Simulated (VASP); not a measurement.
A run of VASP 6.6.1:

The input INCAR:

```
PREC = Accurate ; ENCUT = 520
EDIFF = 1E-6 ; ISMEAR = -1
SIGMA = 0.05 ; LREAL = False
LASPH = True ; NELM = 120
ALGO = Normal ; ISIF = 2
LWAVE = False ; LCHARG = False
LNONCOLLINEAR = True ; MAGMOM = 0 0 0 2.887 2.887 2.887
LORBIT = 11 ; LMAXMIX = 6
LDAU = True ; LDAUTYPE = 2
LDAUL = 2 3 ; LDAUU = 5.3 5
LDAUJ = 0 0 ; LDAUPRINT = 1
METAGGA = R2SCAN ; LMIXTAU = True
```

File KPOINTS:

```
Automatic mesh
0
Gamma
  5 5 5
```

POSCAR

```
SmAu
1.0
    3.6210000000      0.0000000000      0.0000000000
    0.0000000000      3.6210000000      0.0000000000
    0.0000000000      0.0000000000      3.6210000000
Au Sm
1 1
Direct
    0.0000000000      0.0000000000      0.0000000000
    0.5000000000      0.5000000000      0.5000000000
```

Contents of KPOINTS_OPT:

```
path GXMGRX,MR
15
line-mode
reciprocal
 0.0000000000  0.0000000000  0.0000000000  G
 0.0000000000  0.5000000000  0.0000000000  X

 0.0000000000  0.5000000000  0.0000000000  X
 0.5000000000  0.5000000000  0.0000000000  M

 0.5000000000  0.5000000000  0.0000000000  M
 0.0000000000  0.0000000000  0.0000000000  G

 0.0000000000  0.0000000000  0.0000000000  G
 0.5000000000  0.5000000000  0.5000000000  R

 0.5000000000  0.5000000000  0.5000000000  R
 0.0000000000  0.5000000000  0.0000000000  X

 0.5000000000  0.5000000000  0.0000000000  M
 0.5000000000  0.5000000000  0.5000000000  R
```

Potentials or basis: VASP PAW PBE potentials, release 64 (Au, Sm_3), 4f in core.

The run is started by

```sh
$ cat potpaw_PBE.64/Au/POTCAR potpaw_PBE.64/Sm_3/POTCAR > POTCAR
$ mpirun -np 1 vasp_ncl > vasp.out
```

Hardware: 1 thread of Intel(R) Xeon(R) 6975P-C (Granite Rapids) (shared host).

Question: How long does it take, and how much memory?

Answer: Wall time 7.4 min on 1 thread of Intel(R) Xeon(R) 6975P-C (Granite Rapids), with other jobs on the host, peak memory 0.33 GiB. Counts: scf iterations 52, k points 23.
